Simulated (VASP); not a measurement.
# BaMg2As2 (P-3m1) in VASP: single point with LDA

Aim: the single point of BaMg2As2 with LDA.

Program: VASP 6.6.1. These are calculated values, not measurements. Logs are shortened: lines on timing, memory, paths and dates and some standing lists are left out, and cuts for length are marked.

### Step 1. The cell of the first run

Symmetry: P-3m1, No. 164, trigonal system. The conventional cell has a = 4.415 Å, b = 4.415 Å, c = 7.571 Å, α = 90.00°, β = 90.00°, γ = 120.00°. Within 4.5 Å of Ba (site symmetry -3m) lie 6 As at 3.27 Å and 6 Mg at 3.82 Å and 6 Ba at 4.42 Å. Within 3.5 Å of Mg (site symmetry 3m) lie 4 As at 2.67 to 2.68 Å and 3 Mg at 3.17 Å. Within 3.5 Å of As (site symmetry 3m) lie 4 Mg at 2.67 to 2.68 Å and 3 Ba at 3.27 Å.

### Step 2. Single point, LDA

Contents of INCAR:

```
SYSTEM = BaMg2As2
PREC = Accurate
ENCUT = 600
EDIFF = 1E-6
ISMEAR = 0
SIGMA = 0.02
LREAL = .False.
LASPH = .True.
NELM = 120
ALGO = Normal
ISIF = 2
LWAVE = .False.
LCHARG = .False.
GGA = CA
NBANDS = 38
GGA_COMPAT = .False.
```

Contents of KPOINTS:

```
Automatic mesh
0
Gamma
  9 9 4
  0 0 0
```

Contents of POSCAR:

```
BaMg2As2
1.0
    4.4152297126      0.0000000000      0.0000000000
   -2.2076148563      3.8237010946      0.0000000000
    0.0000000000      0.0000000000      7.5705250767
Ba Mg As
1 2 2
Direct
    0.0000000000      0.0000000000      0.0000000000
    0.6666666667      0.3333333333      0.3759037374
    0.3333333333      0.6666666667      0.6240962626
    0.6666666667      0.3333333333      0.7298953751
    0.3333333333      0.6666666667      0.2701046249
```

Potentials or basis: VASP PAW LDA potentials, release 64 (Ba_sv, Mg_sv, As_d).

Command:

```
cat potpaw_LDA.64/Ba_sv/POTCAR potpaw_LDA.64/Mg_sv/POTCAR potpaw_LDA.64/As_d/POTCAR > POTCAR
mpirun -np 1 vasp_std > vasp.out
```

OUTCAR:

```text
SYSTEM = BaMg2As2
   PREC = Accurate
   ENCUT = 600
   EDIFF = 1E-6
   ISMEAR = 0
   LREAL = .False.
   LASPH = .True.
   NELM = 120
   ISIF = 2
   GGA = CA

 ion  position               nearest neighbor table
   1  0.000  0.000  0.000-   4 3.27   5 3.27   5 3.27   4 3.27   4 3.27   5 3.27
   2  0.667  0.333  0.376-
   3  0.333  0.667  0.624-
   4  0.667  0.333  0.730-   1 3.27   1 3.27   1 3.27
   5  0.333  0.667  0.270-   1 3.27   1 3.27   1 3.27

  LATTYP: Found a hexagonal cell.
 ALAT       =     4.4152297126
 C/A-ratio  =     1.7146390040

  Lattice vectors:

 A1 = (   4.4152297126,   0.0000000000,   0.0000000000)
 A2 = (  -2.2076148563,   3.8237010946,   0.0000000000)
 A3 = (   0.0000000000,   0.0000000000,   7.5705250767)

Analysis of symmetry for initial positions (statically):
=====================================================================
 Subroutine PRICEL returns:
 Original cell was already a primitive cell.

 Routine SETGRP: Setting up the symmetry group for a
 hexagonal supercell.

 Subroutine GETGRP returns: Found 12 space group operations
 (whereof 12 operations were pure point group operations)
 out of a pool of 24 trial point group operations.

The static configuration has the point symmetry D_3d.

Analysis of symmetry for dynamics (positions and initial velocities):
=====================================================================
 Subroutine PRICEL returns:
 Original cell was already a primitive cell.

 Routine SETGRP: Setting up the symmetry group for a
 hexagonal supercell.

 Subroutine GETGRP returns: Found 12 space group operations
 (whereof 12 operations were pure point group operations)
 out of a pool of 24 trial point group operations.

The dynamic configuration has the point symmetry D_3d.

 Subroutine INISYM returns: Found 12 space group operations
 (whereof 12 operations are pure point group operations),
 and found     1 'primitive' translations

----------------------------------------------------------------------------------------

                                     Primitive cell

  volume of cell :     127.8095

  direct lattice vectors                    reciprocal lattice vectors
     4.415229713  0.000000000  0.000000000     0.226488782  0.130763359  0.000000000
    -2.207614856  3.823701095  0.000000000     0.000000000  0.261526719  0.000000000
     0.000000000  0.000000000  7.570525077     0.000000000  0.000000000  0.132091234

  length of vectors
     4.415229713  4.415229713  7.570525077     0.261526719  0.261526719  0.132091234

  position of ions in fractional coordinates (direct lattice)
     0.000000000  0.000000000  0.000000000
     0.666666667  0.333333333  0.375903737
     0.333333333  0.666666667  0.624096263
     0.666666667  0.333333333  0.729895375
     0.333333333  0.666666667  0.270104625

  ion indices of the primitive-cell ions
   primitive index   ion index
                 1           1
                 2           2
                 3           3
                 4           4
                 5           5

----------------------------------------------------------------------------------------

 KPOINTS: Automatic mesh

Automatic generation of k-mesh.
 Grid dimensions read from file:
 generate k-points for:    9    9    4

 Generating k-lattice:

  Cartesian coordinates                     Fractional coordinates (reciprocal lattice)
     0.025165420  0.014529262  0.000000000     0.111111111  0.000000000  0.000000000
     0.000000000  0.029058524  0.000000000     0.000000000  0.111111111  0.000000000
     0.000000000  0.000000000  0.033022809     0.000000000  0.000000000  0.250000000

  Length of vectors
     0.029058524  0.029058524  0.033022809

  Shift w.r.t. Gamma in fractional coordinates (k-lattice)
     0.000000000  0.000000000  0.000000000

 Subroutine IBZKPT returns following result:
 ===========================================

 Found     43 irreducible k-points:

 Following reciprocal coordinates:
            Coordinates               Weight
  0.000000  0.000000  0.000000      1.000000
  0.111111 -0.000000  0.000000      6.000000
  0.222222  0.000000  0.000000      6.000000
  0.333333  0.000000  0.000000      6.000000
  0.444444  0.000000  0.000000      6.000000
  0.111111  0.111111  0.000000      6.000000
[... 16 lines left out ...]
  0.222222  0.111111  0.250000     12.000000
 -0.111111  0.333333  0.250000     12.000000
 [... further k-points ...]
   k-points           NKPTS =     43   k-points in BZ     NKDIM =     43   number of bands    NBANDS=     38
   number of dos      NEDOS =    301   number of ions     NIONS =      5
   total plane-waves  NPLWV =  77760
   dimension x,y,z NGX =    36 NGY =   36 NGZ =   60
   dimension x,y,z NGXF=    72 NGYF=   72 NGZF=  120
   ions per type =               1   2   2
   NGX,Y,Z   is equivalent  to a cutoff of  13.56, 13.56, 13.18 a.u.
   NGXF,Y,Z  is equivalent  to a cutoff of  27.11, 27.11, 26.35 a.u.
 SYSTEM =  BaMg2As2
   PREC   = accura    normal or accurate (medium, high low for compatibility)
   ISTART =      0    job   : 0-new  1-cont  2-samecut
   ICHARG =      2    charge: 1-file 2-atom 10-const
   ISPIN  =      1    spin polarized calculation?
   LNONCOLLINEAR =      F non collinear calculations
   LSORBIT =      F    spin-orbit coupling
   LASPH  =      T    aspherical Exc in radial PAW
   ENCUT  =  600.0 eV  44.10 Ry    6.64 a.u.   8.82  8.82 15.12*2*pi/ulx,y,z
   NELM   =    120;   NELMIN=  2; NELMDL= -5     # of ELM steps
   EDIFF  = 0.1E-05   stopping-criterion for ELM
   LREAL  =      F    real-space projection
   EDIFFG = 0.1E-04   stopping-criterion for IOM
   NSW    =      0    number of steps for IOM
   IBRION =     -1    ionic relax: 0-MD 1-quasi-New 2-CG
   NFREE  =      0    steps in history (QN), initial steepest desc. (CG)
   ISIF   =      2    stress and relaxation
   ISYM   =      2    0-nonsym 1-usesym 2-fastsym
   POTIM  = 0.5000    time-step for ionic-motion
   TEBEG  =    0.0;   TEEND  =   0.0 temperature during run
   PSTRESS=    0.0 pullay stress
   NELECT =      60.0000    total number of electrons
   NUPDOWN=      -1.0000    fix difference up-down
   EMIN   =  10.00;   EMAX   =-10.00  energy-range for DOS
   EFERMI =   0.00;   METHOD = LEGACY
   ISMEAR =     0;   SIGMA  =   0.02  broadening in eV -4-tet -1-fermi 0-gaus
   EFERMI_NEDOS =   21; number of points for ismear=-14 and -15
   IALGO  =     38    algorithm
   IMIX   =      4    mixing-type and parameters
     AMIX     =   0.40;   BMIX     =  1.00
     AMIX_MAG =   1.60;   BMIX_MAG =  1.00
  volume/ion in A,a.u.               =      25.56       172.50
  Fermi-wavevector in a.u.,A,eV,Ry     =   1.272343  2.404379 22.025879  1.618856
  Thomas-Fermi vector in A             =   2.405226
   LORBIT       =      0    0 simple, 1 ext, 2 COOP (PROOUT), +10 PAW based schemes
   GGA     = CA    functional components
   LHFCALC =     F    Hartree Fock is set to
   AEXX    =    0.0000 exact exchange contribution
   IVDW    =     0    specifies the selected vdW correction
   LEPSILON=     F    determine dielectric tensor
   LRPA    =     F    only Hartree local field effects (RPA)
 non-spin polarized calculation
 Gauss-broadening in eV      SIGMA  =   0.02
  energy-cutoff  :      600.00
  volume of cell :      127.81
 maximum number of plane-waves:      4286
   NGX = 17   NGY = 17   NGZ = 31

 number of electron      59.9999945 magnetization

 Free energy of the ion-electron system (eV)
  ---------------------------------------------------
  ext. energy  EPLUGINS =         0.00000000
  ---------------------------------------------------
  free energy    TOTEN  =       -21.47839411 eV

  energy without entropy =      -21.47839411  energy(sigma->0) =      -21.47839411

 E-fermi :   2.0499     XC(G=0):  -9.5979

 val. band max:        1.9510126475   @ k =   0.0000   0.0000   0.0000
 cond. band min:       2.9381623006   @ k =   0.4444   0.0000   0.0000
 fundamental gap:      0.9871496531
 Fermi energy:         2.0499020200

 k-point     1 :       0.0000    0.0000    0.0000
  band No.  band energies     occupation
      1     -72.4281      2.00000
      2     -72.4263      2.00000
      3     -39.9336      2.00000
      4     -39.9256      2.00000
      5     -39.9256      2.00000
      6     -39.9255      2.00000
[... 30 lines left out ...]
     37       5.6560      0.00000
     38       6.9055      0.00000

 k-point     2 :       0.1111   -0.0000    0.0000
  band No.  band energies     occupation
      1     -72.4280      2.00000
      2     -72.4263      2.00000
      3     -39.9336      2.00000
      4     -39.9274      2.00000
      5     -39.9256      2.00000
      6     -39.9238      2.00000
[... 30 lines left out ...]
     37       6.0754      0.00000
     38       6.7184      0.00000

 k-point     3 :       0.2222    0.0000    0.0000
  band No.  band energies     occupation
      1     -72.4278      2.00000
      2     -72.4264      2.00000
      3     -39.9335      2.00000
      4     -39.9291      2.00000
      5     -39.9259      2.00000
      6     -39.9224      2.00000
[... 30 lines left out ...]
     37       6.4856      0.00000
     38       7.7157      0.00000

 k-point     4 :       0.3333    0.0000    0.0000
  band No.  band energies     occupation
      1     -72.4276      2.00000
      2     -72.4266      2.00000
      3     -39.9333      2.00000
      4     -39.9305      2.00000
      5     -39.9263      2.00000
      6     -39.9214      2.00000
[... 30 lines left out ...]
     37       7.1921      0.00000
     38       8.1283      0.00000
[... 703 lines left out ...]
      4     -39.9286      2.00000
      5     -39.9259      2.00000
      6     -39.9227      2.00000
[... 30 lines left out ...]
     37       6.9207      0.00000
     38       7.1749      0.00000

 k-point    23 :       0.2222    0.1111    0.2500
  band No.  band energies     occupation
      1     -72.4277      2.00000
      2     -72.4265      2.00000
      3     -39.9334      2.00000
      4     -39.9300      2.00000
      5     -39.9262      2.00000
      6     -39.9216      2.00000
[... 30 lines left out ...]
     37       7.1851      0.00000
     38       7.6786      0.00000

 k-point    24 :      -0.1111    0.3333    0.2500
  band No.  band energies     occupation
      1     -72.4277      2.00000
      2     -72.4265      2.00000
      3     -39.9334      2.00000
      4     -39.9300      2.00000
      5     -39.9262      2.00000
      6     -39.9216      2.00000
[... 30 lines left out ...]
     37       7.0649      0.00000
     38       7.7349      0.00000

 [... further k-points ...]

------------------------ aborting loop because EDIFF is reached ----------------------------------------

  FORCE on cell =-STRESS in cart. coord.  units (eV):
  Direction    XX          YY          ZZ          XY          YZ          ZX
  --------------------------------------------------------------------------------------
  -------------------------------------------------------------------------------------
  Total        0.2214091      0.2214091      0.2581996     -0.0000000     -0.0000000      0.0000000
  in kB        2.7755103      2.7755103      3.2367036     -0.0000000     -0.0000000      0.0000000
  external PRESSURE =       2.9292414 kB  Pullay stress =       0.0000000 kB

 VOLUME and BASIS-vectors are now :
 -----------------------------------------------------------------------------
  energy-cutoff  :      600.00
  volume of cell :      127.81
      direct lattice vectors                 reciprocal lattice vectors
     4.415229713  0.000000000  0.000000000     0.226488782  0.130763359  0.000000000
    -2.207614856  3.823701095  0.000000000     0.000000000  0.261526719  0.000000000
     0.000000000  0.000000000  7.570525077     0.000000000  0.000000000  0.132091234

 POSITION                                       TOTAL-FORCE (eV/Angst)
 -----------------------------------------------------------------------------------
      0.00000      0.00000      0.00000        -0.000000      0.000000      0.000000
      2.20761      1.27457      2.84579         0.000000      0.000000      0.001317
     -0.00000      2.54913      4.72474        -0.000000     -0.000000     -0.001317
      2.20761      1.27457      5.52569        -0.000000     -0.000000     -0.054290
     -0.00000      2.54913      2.04483        -0.000000      0.000000      0.054290
 -----------------------------------------------------------------------------------
    total drift:                                0.000000     -0.000000      0.000000

  FREE ENERGIE OF THE ION-ELECTRON SYSTEM (eV)
  ---------------------------------------------------
  free  energy   TOTEN  =       -21.4783941136 eV

  energy  without entropy=      -21.4783941136  energy(sigma->0) =      -21.47839411
```

Wall time 2.7 min (1 thread of Intel Xeon Platinum 8375C at 2.90GHz (Ice Lake), shared host); peak memory 0.38 GiB.

What came out:

* Free energy: -21.4784 eV
* Pressure: 0.3 GPa
* Largest force: 0.054 eV/Å
* Band gap on the k mesh: 0.99 eV (least direct gap 1.51 eV)

Forces on the atoms (eV/Å):
```
Ba   0.000  0.000  0.000
Mg   0.000  0.000  0.001
Mg   0.000  0.000 -0.001
As   0.000  0.000 -0.054
As   0.000  0.000  0.054
```

Caveat: the cutoff is under 1.25 times the usual one of these potentials, so pressure, stress and relaxed cells hold a basis-set (Pulay) error; spin-orbit coupling is left out, which moves the levels of the heavy elements.
